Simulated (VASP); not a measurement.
# MnBi2Te4: structure and properties in VASP, part 4 of 8

What structure does MnBi2Te4 take at this level, and what are its properties? The start is a cell from a database of measured crystal structures.

VASP 6.6.1, plane waves and PAW; the level of theory is named at each step.

Still holding for the runs below: The cell holds one magnetic atom, so no antiferromagnetic order fits into it. Experiment finds antiferromagnetic order in this phase (below 24.5 K, arxiv:2002.07390), so this ferromagnetic run describes another state. The valence top and the conduction bottom belong to opposite spins.

So far, gap on the k-mesh (eV): step 2 (relaxing cell and atoms (PBEsol + U)) 0.402; step 3 (second relaxation) 0.402.

### Step 5. Band structure (PBEsol + U)

This step: PBEsol, DFT+U (Mn d 5 eV), spin-polarised from a ferromagnetic start; plane waves and PAW (Mn_pv, Bi_d, Te) (VASP 6.6.1).

Levels along the symmetry lines show where the bands peak and cross; KPOINTS_OPT computes them in the converged potential.

The input, INCAR:

```
SYSTEM = MnBi2Te4
PREC = Accurate
ENCUT = 400
EDIFF = 1E-06
NELM = 100
ISMEAR = 0
SIGMA = 0.05
LREAL = .FALSE.
ALGO = Normal
GGA = PS
NBANDS = 59
ISPIN = 2
MAGMOM = 4.584 0.024 0.024 0.016 0.016 -0.011 -0.011
LDAU = .TRUE.
LDAUTYPE = 2
LDAUL = 2 -1 -1
LDAUU = 5 0 0
LDAUJ = 0 0 0
LDAUPRINT = 1
LASPH = .TRUE.
LMAXMIX = 4
LORBIT = 11
LWAVE = .FALSE.
LCHARG = .FALSE.
KPAR = 4
```

The input, POSCAR:

```
MnBi2Te4
1.0
   -4.3234779363      0.0000000000      0.0000000000
    2.1617389681     -3.7442417255      0.0000000000
    2.1617389681      1.2480805752     13.4519635683
Mn Bi Te
1 2 4
Direct
    0.0000000000      0.0000000000      0.0000000000
    0.8481508342      0.4240754171      0.2722262512
    0.1518491658      0.5759245829      0.7277737488
    0.2674947544      0.1337473772      0.4012421316
    0.7325052456      0.8662526228      0.5987578684
    0.5888545561      0.2944272781      0.8832818342
    0.4111454439      0.7055727219      0.1167181658
```

The input, KPOINTS:

```
Automatic mesh
0
Gamma
6 6 6
0 0 0
```

The input, KPOINTS_OPT:

```
Line mode
12
Line-mode
Reciprocal
  0.00000000   0.00000000   0.00000000 GAMMA
  0.00000000  -0.50000000   0.00000000 L

  0.00000000  -0.50000000   0.00000000 L
 -0.34481097  -0.32759451   0.17240549 B1

 -0.32759451  -0.32759451  -0.17240549 B
  0.00000000   0.00000000  -0.50000000 Z

  0.00000000   0.00000000  -0.50000000 Z
  0.00000000   0.00000000   0.00000000 GAMMA

  0.00000000   0.00000000   0.00000000 GAMMA
 -0.33620274  -0.33620274   0.33620274 X

 -0.33620274  -0.32759451   0.00000000 Q
 -0.50000000   0.00000000   0.00000000 F

 -0.50000000   0.00000000   0.00000000 F
 -0.49139177   0.00000000  -0.17240549 P1

 -0.49139177   0.00000000  -0.17240549 P1
  0.00000000   0.00000000  -0.50000000 Z

  0.00000000  -0.50000000   0.00000000 L
  0.00000000  -0.49139177  -0.33620274 P
```

The projector-augmented-wave data sets are Mn_pv, Bi_d and Te (PBE family, release 64).

The run is started by

```sh
$ mpirun -np 4 vasp_std
```

The program printed:

```text
[... set-up lines as in an earlier step ...]
 entering main loop
       N       E                     dE             d eps       ncg     rms          rms(c)
DAV:   1     0.584983075459E+03    0.58498E+03   -0.25984E+04  8104   0.915E+02
DAV:   2     0.342824942849E+02   -0.55070E+03   -0.51951E+03  7784   0.277E+02
DAV:   3    -0.284093274900E+02   -0.62692E+02   -0.60965E+02  8988   0.109E+02
DAV:   4    -0.311344072038E+02   -0.27251E+01   -0.27121E+01  9002   0.239E+01
DAV:   5    -0.312637195908E+02   -0.12931E+00   -0.12930E+00 10485   0.510E+00    0.118E+01
DAV:   6    -0.313925327597E+02   -0.12881E+00   -0.60911E+00  8603   0.195E+01    0.124E+01
DAV:   7    -0.318797570941E+02   -0.48722E+00   -0.12526E+00  8648   0.403E+00    0.666E+00
DAV:   8    -0.318584573846E+02    0.21300E-01   -0.12924E-01  9477   0.187E+00    0.348E+00
DAV:   9    -0.318580192980E+02    0.43809E-03   -0.33280E-02  8488   0.782E-01    0.819E-01
DAV:  10    -0.318579349276E+02    0.84370E-04   -0.47567E-03  9005   0.411E-01    0.310E-01
DAV:  11    -0.318581830479E+02   -0.24812E-03   -0.76907E-04  9406   0.119E-01    0.159E-01
DAV:  12    -0.318582193666E+02   -0.36319E-04   -0.17624E-04  8485   0.548E-02    0.627E-02
DAV:  13    -0.318582393167E+02   -0.19950E-04   -0.80319E-05  8665   0.300E-02    0.252E-02
DAV:  14    -0.318582408033E+02   -0.14866E-05   -0.66570E-06  8248   0.112E-02    0.176E-02
DAV:  15    -0.318582448633E+02   -0.40599E-05   -0.26860E-06  8119   0.542E-03    0.862E-03
DAV:  16    -0.318582466552E+02   -0.17919E-05   -0.73825E-07  6696   0.400E-03    0.407E-03
DAV:  17    -0.318582470045E+02   -0.34934E-06   -0.17441E-07  4423   0.169E-03
   1 F= -.31858247E+02 E0= -.31858247E+02  d E =-.161054E-10  mag=     4.9996
 Start KPOINTS_OPT (optional k-point list driver)
k-point batch [1-32\108]
       N       E                     dE             ncg
DAV:   1     0.145434388453E+04   -0.38861E+05     8160
DAV:   2    -0.158004633392E+05   -0.17255E+05     7936
DAV:   3    -0.177320530765E+05   -0.19316E+04     8897
DAV:   4    -0.178174971058E+05   -0.85444E+02     8930
DAV:   5    -0.178215580368E+05   -0.40609E+01    10608
DAV:   6    -0.178216218025E+05   -0.63766E-01     9821
DAV:   7    -0.178216239741E+05   -0.21716E-02    11133
DAV:   8    -0.178216240035E+05   -0.29339E-04     9378
DAV:   9    -0.178216240043E+05   -0.82809E-06     5709
[...]
k-point batch [97-108\108]
       N       E                     dE             ncg
DAV:   1     0.227552580536E+05   -0.19058E+05     3064
DAV:   2     0.162497778105E+05   -0.65055E+04     2968
DAV:   3     0.155469653417E+05   -0.70281E+03     3345
DAV:   4     0.155176497801E+05   -0.29316E+02     3440
DAV:   5     0.155162032270E+05   -0.14466E+01     4040
DAV:   6     0.155161808995E+05   -0.22328E-01     3736
DAV:   7     0.155161800313E+05   -0.86820E-03     4309
DAV:   8     0.155161800208E+05   -0.10490E-04     3608
DAV:   9     0.155161800205E+05   -0.30581E-06     2282
```

The job ended after 7.3 min (4 MPI ranks of Intel Xeon Platinum 8375C at 2.90GHz (Ice Lake), shared host; peak memory 3 GiB).

OUTCAR, selected parts (step 5):

```text
   k-points           NKPTS =     32   k-points in BZ     NKDIM =     32   number of bands    NBANDS=     59

   NELECT =      67.0000    total number of electrons

atom =   1  type =  1  l = 2

 onsite density matrix

spin component  1

spin component  2

 occupancies and eigenvectors

  o =  0.0110  v =  0.0000  0.0000  0.0000  0.0000  0.0000 -0.0000  0.0000 -1.0000  0.0000 -0.0000      0.0000  0.0000  0.0000  0.0000  0.0000  0.0000  0.0000  0.0000  0.0000  0.0000
  o =  0.0113  v =  0.0000  0.0000  0.0000  0.0000  0.0000  0.5283  0.4505  0.0000 -0.3962 -0.6007      0.0000  0.0000  0.0000  0.0000  0.0000  0.0000  0.0000  0.0000  0.0000  0.0000
  o =  0.0113  v =  0.0000  0.0000  0.0000  0.0000  0.0000  0.6007 -0.3962 -0.0000 -0.4505  0.5283      0.0000  0.0000  0.0000  0.0000  0.0000  0.0000  0.0000  0.0000  0.0000  0.0000
  o =  0.0723  v =  0.0000  0.0000  0.0000  0.0000  0.0000  0.1216 -0.7834  0.0000  0.1622 -0.5875      0.0000  0.0000  0.0000  0.0000  0.0000  0.0000  0.0000  0.0000  0.0000  0.0000
  o =  0.0723  v =  0.0000  0.0000  0.0000  0.0000  0.0000 -0.5875 -0.1622  0.0000 -0.7834 -0.1216      0.0000  0.0000  0.0000  0.0000  0.0000  0.0000  0.0000  0.0000  0.0000  0.0000
  o =  0.9335  v =  0.5760  0.3907  0.0000 -0.3634 -0.6193  0.0000  0.0000  0.0000  0.0000  0.0000      0.0000  0.0000  0.0000  0.0000  0.0000  0.0000  0.0000  0.0000  0.0000  0.0000
  o =  0.9335  v =  0.6193 -0.3634  0.0000 -0.3907  0.5760  0.0000  0.0000  0.0000  0.0000  0.0000      0.0000  0.0000  0.0000  0.0000  0.0000  0.0000  0.0000  0.0000  0.0000  0.0000
  o =  0.9343  v =  0.0000 -0.0000 -1.0000 -0.0000  0.0000  0.0000  0.0000  0.0000  0.0000  0.0000      0.0000  0.0000  0.0000  0.0000  0.0000  0.0000  0.0000  0.0000  0.0000  0.0000
  o =  0.9441  v =  0.1312 -0.8198  0.0000  0.2080 -0.5172  0.0000  0.0000  0.0000  0.0000  0.0000      0.0000  0.0000  0.0000  0.0000  0.0000  0.0000  0.0000  0.0000  0.0000  0.0000
  o =  0.9441  v = -0.5172 -0.2080  0.0000 -0.8198 -0.1312  0.0000  0.0000  0.0000  0.0000  0.0000      0.0000  0.0000  0.0000  0.0000  0.0000  0.0000  0.0000  0.0000  0.0000  0.0000

 E-fermi :   6.5418

 spin component 1
 k-point     1 :       0.0000    0.0000    0.0000
  band No.  band energies     occupation
    ...
     32       5.4247      1.00000
     33       5.4247      1.00000
     34       5.5305      1.00000
     35       5.5305      1.00000
     36       6.3225      1.00000
     37       6.7471      0.00000
     38       7.5155      0.00000
     39       7.5155      0.00000
     40       7.6060      0.00000
     41       7.7277      0.00000
    ...

 k-point     2 :       0.1667    0.0000    0.0000
  band No.  band energies     occupation
    ...
     32       5.0882      1.00000
     33       5.2077      1.00000
     34       5.5344      1.00000
     35       5.5970      1.00000
     36       5.8783      1.00000
     37       7.0172      0.00000
     38       7.7712      0.00000
     39       7.9302      0.00000
     40       8.1720      0.00000
     41       8.2562      0.00000
    ...

  Total       -0.0445046     -0.0445046     -0.0652761     -0.0000000     -0.0000000      0.0000000
  in kB       -0.3274404     -0.3274404     -0.4802663     -0.0000000     -0.0000000      0.0000000
  external PRESSURE =      -0.3783823 kB  Pullay stress =       0.0000000 kB

 POSITION                                       TOTAL-FORCE (eV/Angst)
 -----------------------------------------------------------------------------------
      0.00000      0.00000      0.00000        -0.000000     -0.000000      0.000000
     -2.16174     -1.24808      3.66198         0.000000     -0.000000     -0.005682
      2.16174     -1.24808      9.78999        -0.000000      0.000000      0.005682
     -0.00000      0.00000      5.39749        -0.000000      0.000000      0.001583
     -0.00000     -2.49616      8.05447         0.000000     -0.000000     -0.001583
      0.00000     -0.00000     11.88188        -0.000000      0.000000      0.000067
     -0.00000     -2.49616      1.57009         0.000000     -0.000000     -0.000067
 -----------------------------------------------------------------------------------
    total drift:                               -0.000000      0.000000     -0.000000

  FREE ENERGIE OF THE ION-ELECTRON SYSTEM (eV)
  ---------------------------------------------------
  free  energy   TOTEN  =       -31.8582470045 eV

  energy  without entropy=      -31.8582470045  energy(sigma->0) =      -31.85824700

[... 11 parts as in an earlier step ...]

[... 13 further parts left out ...]
```

Spin-orbit coupling is off here; with elements this heavy it splits and shifts levels by tenths of an eV or more. The cell is typed on its shortest vectors, so the axes of tensors and the coordinates of k-points follow the printed cell and not the standard setting.

This step gave:

```
electronic steps                  : 17
bands                             : 59
Fermi energy                      : 6.542 eV
pressure                          : -0.03784 GPa
least gap on mesh and path        : 0.4018 eV
least direct gap on mesh and path : 0.4245 eV
```

Spin up. The electronic bands at the labelled points (eV, zero at the valence-band top; v1 is the highest filled band, c1 the lowest empty one):

| point | v4 | v3 | v2 | v1 | c1 | c2 | c3 | c4 |
| --- | --- | --- | --- | --- | --- | --- | --- | --- |
| Γ | -0.92 | -0.81 | -0.81 | -0.02 | 0.40 | 1.17 | 1.17 | 1.26 |
| 0.45 of the way | -1.34 | -1.17 | -0.75 | -0.58 | 1.04 | 1.56 | 1.68 | 1.73 |
| L | -1.77 | -1.13 | -1.04 | -1.04 | 0.59 | 1.16 | 1.75 | 2.05 |
| 0.45 of the way | -2.00 | -1.96 | -0.75 | -0.53 | 1.11 | 1.15 | 1.72 | 1.82 |
| B1 | -2.16 | -2.12 | -1.01 | -0.63 | 1.00 | 1.52 | 2.24 | 2.30 |
| jump to B | -2.16 | -2.12 | -1.01 | -0.63 | 1.00 | 1.52 | 2.24 | 2.30 |
| 0.45 of the way | -1.60 | -1.50 | -1.01 | -0.46 | 1.07 | 1.36 | 1.97 | 2.19 |
| Z | -1.05 | -0.68 | -0.68 | -0.37 | 0.77 | 0.97 | 0.97 | 1.06 |
| 0.45 of the way | -1.01 | -0.72 | -0.72 | -0.23 | 0.61 | 1.03 | 1.03 | 1.17 |
| Γ | -0.92 | -0.81 | -0.81 | -0.02 | 0.40 | 1.17 | 1.17 | 1.26 |
| 0.45 of the way | -1.99 | -0.79 | -0.61 | -0.51 | 1.05 | 1.54 | 1.70 | 1.82 |
| X | -2.40 | -1.85 | -1.14 | -0.59 | 0.95 | 1.63 | 1.95 | 2.80 |
| jump to Q | -2.40 | -1.85 | -1.14 | -0.59 | 0.95 | 1.63 | 1.95 | 2.80 |
| 0.55 of the way | -1.83 | -1.64 | -1.45 | -0.94 | 0.77 | 1.97 | 2.03 | 2.35 |
| F | -2.16 | -2.13 | -1.16 | -0.66 | 0.83 | 1.03 | 1.35 | 2.09 |
| 0.55 of the way | -2.13 | -2.05 | -1.10 | -0.69 | 0.71 | 1.16 | 1.39 | 2.03 |
| P1 | -2.07 | -1.87 | -0.99 | -0.74 | 0.59 | 1.32 | 1.46 | 1.88 |
| 0.55 of the way | -1.45 | -1.17 | -0.76 | -0.56 | 0.92 | 1.44 | 1.51 | 2.20 |
| Z | -1.05 | -0.68 | -0.68 | -0.37 | 0.77 | 0.97 | 0.97 | 1.06 |
| jump to L | -1.77 | -1.13 | -1.04 | -1.04 | 0.59 | 1.16 | 1.75 | 2.05 |
| 0.45 of the way | -1.86 | -1.42 | -0.95 | -0.89 | 0.49 | 1.41 | 1.65 | 1.79 |
| P | -2.07 | -1.87 | -0.99 | -0.74 | 0.59 | 1.32 | 1.46 | 1.88 |

Of the projections kept (Mn, Bi, Te), the largest for each band there; the rest of the weight can lie on other orbitals:

| point | v4 | v3 | v2 | v1 | c1 | c2 | c3 | c4 |
| --- | --- | --- | --- | --- | --- | --- | --- | --- |
| Γ | Te 0.93 | Te 0.78 | Te 0.78 | Te 0.78 | Bi 0.59 | Bi 0.61 | Bi 0.61 | Te 0.64 |
| L | Te 0.81 | Te 0.76 | Te 0.80 | Te 0.76 | Bi 0.44 | Bi 0.51 | Te 0.52 | Bi 0.52 |
| B1 | Te 0.69 | Te 0.76 | Te 0.78 | Te 0.73 | Te 0.49 | Bi 0.57 | Bi 0.52 | Te 0.57 |
| B | Te 0.69 | Te 0.76 | Te 0.78 | Te 0.73 | Te 0.49 | Bi 0.56 | Bi 0.52 | Te 0.57 |
| Z | Te 0.91 | Te 0.83 | Te 0.83 | Te 0.64 | Te 0.56 | Bi 0.64 | Bi 0.64 | Te 0.54 |
| Γ | Te 0.93 | Te 0.78 | Te 0.78 | Te 0.78 | Bi 0.59 | Bi 0.61 | Bi 0.61 | Te 0.64 |

Spin down. The electronic bands at the labelled points (eV, zero at the valence-band top; v1 is the highest filled band, c1 the lowest empty one):

| point | v4 | v3 | v2 | v1 | c1 | c2 | c3 | c4 |
| --- | --- | --- | --- | --- | --- | --- | --- | --- |
| Γ | -1.57 | -0.86 | -0.86 | 0.00 | 0.52 | 0.85 | 0.85 | 1.34 |
| 0.45 of the way | -1.44 | -1.32 | -1.28 | -0.80 | 1.18 | 1.49 | 1.69 | 1.74 |
| L | -1.67 | -1.67 | -1.51 | -1.06 | 0.79 | 1.25 | 1.49 | 1.53 |
| 0.45 of the way | -1.96 | -1.92 | -1.22 | -1.04 | 1.20 | 1.23 | 1.84 | 1.94 |
| B1 | -2.17 | -2.12 | -1.36 | -1.08 | 1.12 | 1.57 | 1.87 | 2.25 |
| jump to B | -2.17 | -2.12 | -1.36 | -1.08 | 1.12 | 1.57 | 1.87 | 2.25 |
| 0.45 of the way | -1.56 | -1.55 | -1.13 | -0.88 | 1.21 | 1.29 | 1.66 | 1.80 |
| Z | -1.20 | -0.99 | -0.99 | -0.31 | 0.86 | 1.04 | 1.04 | 1.14 |
| 0.45 of the way | -1.35 | -0.93 | -0.93 | -0.18 | 0.71 | 0.94 | 0.94 | 1.25 |
| Γ | -1.57 | -0.86 | -0.86 | 0.00 | 0.52 | 0.85 | 0.85 | 1.34 |
| 0.45 of the way | -2.01 | -1.07 | -0.89 | -0.79 | 0.97 | 1.52 | 1.71 | 1.87 |
| X | -2.42 | -1.81 | -1.53 | -1.04 | 1.10 | 1.61 | 1.80 | 2.28 |
| jump to Q | -2.42 | -1.81 | -1.53 | -1.04 | 1.10 | 1.61 | 1.80 | 2.28 |
| 0.55 of the way | -2.06 | -2.02 | -1.47 | -1.12 | 1.04 | 1.38 | 1.67 | 2.06 |
| F | -2.05 | -2.05 | -1.32 | -1.27 | 0.99 | 1.14 | 1.41 | 1.46 |
| 0.55 of the way | -2.08 | -2.04 | -1.34 | -1.22 | 0.89 | 1.26 | 1.42 | 1.46 |
| P1 | -2.01 | -2.00 | -1.37 | -1.15 | 0.80 | 1.37 | 1.46 | 1.47 |
| 0.55 of the way | -1.64 | -1.29 | -1.02 | -0.77 | 0.99 | 1.29 | 1.56 | 1.77 |
| Z | -1.20 | -0.99 | -0.99 | -0.31 | 0.86 | 1.04 | 1.04 | 1.14 |
| jump to L | -1.67 | -1.67 | -1.51 | -1.06 | 0.79 | 1.25 | 1.49 | 1.53 |
| 0.45 of the way | -1.84 | -1.66 | -1.51 | -1.04 | 0.73 | 1.37 | 1.48 | 1.58 |
| P | -2.01 | -2.00 | -1.37 | -1.15 | 0.80 | 1.37 | 1.46 | 1.47 |

Of the projections kept (Mn, Bi, Te), the largest for each band there; the rest of the weight can lie on other orbitals:

| point | v4 | v3 | v2 | v1 | c1 | c2 | c3 | c4 |
| --- | --- | --- | --- | --- | --- | --- | --- | --- |
| Γ | Te 0.83 | Te 0.94 | Te 0.94 | Te 0.79 | Bi 0.60 | Bi 0.63 | Bi 0.63 | Te 0.64 |
| L | Te 0.84 | Te 0.84 | Te 0.80 | Te 0.78 | Bi 0.51 | Bi 0.50 | Bi 0.45 | Mn 0.82 |
| B1 | Te 0.79 | Te 0.71 | Te 0.82 | Te 0.71 | Te 0.42 | Bi 0.55 | Bi 0.42 | Mn 0.44 |
| B | Te 0.79 | Te 0.71 | Te 0.82 | Te 0.71 | Te 0.42 | Bi 0.55 | Bi 0.42 | Mn 0.44 |
| Z | Te 0.67 | Te 0.92 | Te 0.92 | Te 0.66 | Te 0.56 | Bi 0.64 | Bi 0.64 | Te 0.54 |
| Γ | Te 0.83 | Te 0.94 | Te 0.94 | Te 0.79 | Bi 0.60 | Bi 0.63 | Bi 0.63 | Te 0.64 |

The path finds the gap of the mesh within 0.02 eV, so the mesh comes close to both band edges.

(Part 4 of 8 ends here.)

[Lines on the potential files, build, host, timing and source positions are cut from VASP's logs without a mark.]

[Logs are printed without paths, hosts, clocks, repeated set-up lines and the standing remarks that a program may print on its own settings, such as how far it seeks lower states.]

[Hosts, paths, dates, database ids (printed as entryN), source tags and the programs' standing remarks are cut or masked in the printed files.]

[A measured line is paired with the nearest computed mode of its activity, which favours agreement.]

[In band tables of VASP the shares of atoms and orbitals are scaled to a sum of 1 inside the atoms' spheres.]
